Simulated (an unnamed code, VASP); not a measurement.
## Ca2CuS2O2 in VASP and in the unnamed code

```
CELL_PARAMETERS angstrom
3.86250 0.00000 0.00000
0.00000 3.86250 0.00000
0.00000 0.00000 7.74547
ATOMIC_POSITIONS crystal
Cu 0.00000 0.00000 0.50000
Ca 0.50000 0.50000 0.29189
Ca 0.50000 0.50000 0.70811
S 0.00000 0.00000 0.13831
S 0.00000 0.00000 0.86169
O 0.50000 0.00000 0.50000
O 0.00000 0.50000 0.50000
```

The cell comes from a database or a generator and needn't be the stable form of this composition.

Alike in both runs: task single point; functional RPBE; k mesh 7 × 7 × 4; occupations gaussian, width 0.1 eV; no spin polarisation.

|  | VASP | unnamed code |
| --- | --- | --- |
| version | VASP 6.6.1 | unnamed code |
| potentials or method | VASP PAW PBE potentials, release 64 (Cu, Ca_pv, S, O) | unnamed-code PAW |
| plane-wave cutoff (eV) | 500 | 420 |
| valence electrons in the cell | 51 | 63 |

The unnamed code gave:

| Property | Result |
| --- | --- |
| gap on the k mesh at the Fermi level (eV) | none |
| pressure (GPa) | 3.2 |
| largest component of the traceless stress (GPa) | 0.38 |
| rms of the force components (eV/Å) | 0.007 |

What did VASP give for the same quantities?

gap on the k mesh at the Fermi level (eV): none; pressure (GPa): 3.1; largest component of the traceless stress (GPa): 0.77; rms of the force components (eV/Å): 0.030.

Atom by atom the forces differ by 0.036 eV/Å (rms over components). A gap of «none» marks a metal or a gap that the smearing closes. The two sets of potentials don't hold the same shells in valence.

Caveats: an odd number of electrons without spin polarisation forces a metal; a magnetic or distorted state may lie lower; the run has no spin polarisation; semilocal functionals often make such compounds metallic where correlation or magnetic order opens a gap, which also shifts bond lengths; the PAW data sets were made with another functional, which shifts forces and pressure a little (VASP); the PAW data sets come from PBE, with cores solved anew for the run's functional, which leaves a small shift of forces and pressure (unnamed code). With open d or f shells a metallic result of RPBE can be an artefact of self-interaction; +U or a hybrid may open a gap.

How long it took:

- unnamed code: 5.7 s of wall time on 4 threads of an Intel Xeon at 2.5 GHz (Skylake/Cascade Lake), started by `dft run input.yaml --threads 4 --pin off --max-ram 11264MiB --backend cpu --events-out ev --progress --plain --runs-dir out`.

Each time is that of a single run on a shared host, so it is rough. A time includes anything else that the run computed. The unnamed code was a development build.
